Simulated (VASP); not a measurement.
# PbTe: GW band gap, scheme by scheme

PbTe, Fm-3m (no. 225), 2 atoms in the cell. PBE, GW; PAW potentials Pb_d_GW, Te_GW (PBE set).

GW scheme: G0W0 low-scaling; Iterations: 1; Orbital cutoff (eV): 300; Response cutoff (eV): 130; Empty bands, in units of the plane waves under the response cutoff: 1; Frequency points: 12.

## Input

INCAR.step1:
```
PREC = Accurate
ENCUT = 300
ISMEAR = 0
SIGMA = 0.05
LASPH = T
LREAL = F
GGA = PE
ALGO = Normal
EDIFF = 1E-8
NELM = 150
LWAVE = T
LCHARG = F
KPAR = 4
```

INCAR.step2, as INCAR.step1 but for:
```
- ALGO = Normal
- NELM = 150
+ ALGO = Exact
+ NELM = 1
+ ISTART = 1
+ NBANDS = 236
+ LOPTICS = T
```

INCAR.step3:
```
PREC = Accurate
ENCUT = 300
ISMEAR = 0
SIGMA = 0.05
LASPH = T
LREAL = F
GGA = PE
ALGO = G0W0R
NBANDS = 236
NBANDSGW = 15
ENCUTGW = 130
NOMEGA = 12
PRECFOCK = Fast
ISTART = 1
LWAVE = F
LCHARG = F
MAXMEM = 1800
LFOCKSTD = T
```

KPOINTS:
```
k-points
0
Gamma
  4 4 4
```

POSCAR:
```
TePb
1.0
    0.0000000000      3.2310000000      3.2310000000
    3.2310000000      0.0000000000      3.2310000000
    3.2310000000      3.2310000000      0.0000000000
Pb Te
1 1
Direct
    0.0000000000      0.0000000000      0.0000000000
    0.5000000000      0.5000000000      0.5000000000
```

Commands (each step's output is kept before the next begins):
```
cat potpaw_PBE.64/Pb_d_GW/POTCAR potpaw_PBE.64/Te_GW/POTCAR > POTCAR
cp INCAR.step1 INCAR
mpirun -np 4 vasp_std > vasp.out
cp INCAR.step2 INCAR
mpirun -np 4 vasp_std > vasp.out
cp INCAR.step3 INCAR
mpirun -np 4 vasp_std > vasp.out
```

## Result

- Quasiparticle gap on the mesh (eV): 1.03
- Gap of the starting point on the mesh (eV): 0.73
- Quasiparticle gap at the zone centre (eV): 5.42
- Starting gap at the zone centre (eV): 5.42
- Correction of the gap between the band edges on the mesh (eV): 0.30
- Shift of the valence top (eV): -0.67
- Shift of the conduction bottom (eV): -0.37
- Z of the valence top at the zone centre: 0.72

Levels near the gap:

| k point | band | start (eV) | quasiparticle (eV) |
|---|---|---|---|
| 0 0 0 | 8 | -1.57 | -2.37 |
| 0 0 0 | 9 | 2.69 | 2.20 |
| 0 0 0 | 10 | 2.69 | 2.20 |
| 0 0 0 | 11 | 2.69 | 2.20 |
| 0 0 0 | 12 | 8.11 | 7.62 |
| 0 0 0 | 13 | 8.11 | 7.62 |
| 0 0 0 | 14 | 8.11 | 7.62 |
| 0 0 0 | 15 | 9.86 | 9.40 |
| 0.5 0 0 | 8 | -4.56 | -5.59 |
| 0.5 0 0 | 9 | 3.15 | 2.60 |
| 0.5 0 0 | 10 | 3.15 | 2.60 |
| 0.5 0 0 | 11 | 4.03 | 3.36 |
| 0.5 0 0 | 12 | 4.77 | 4.39 |
| 0.5 0 0 | 13 | 5.30 | 4.75 |
| 0.5 0 0 | 14 | 5.30 | 4.75 |
| 0.5 0 0 | 15 | 12.42 | 12.05 |

Limits: spin-orbit coupling is left out, which can change the gap by several tenths of an eV or more with Pb and Te; the mesh is coarse: the screening isn't converged, and the gap may still move by about 0.1 eV.

VASP 6.6.1 took 498 s on 4 cores (Intel Xeon 6975P-C (Granite Rapids)), a shared host.
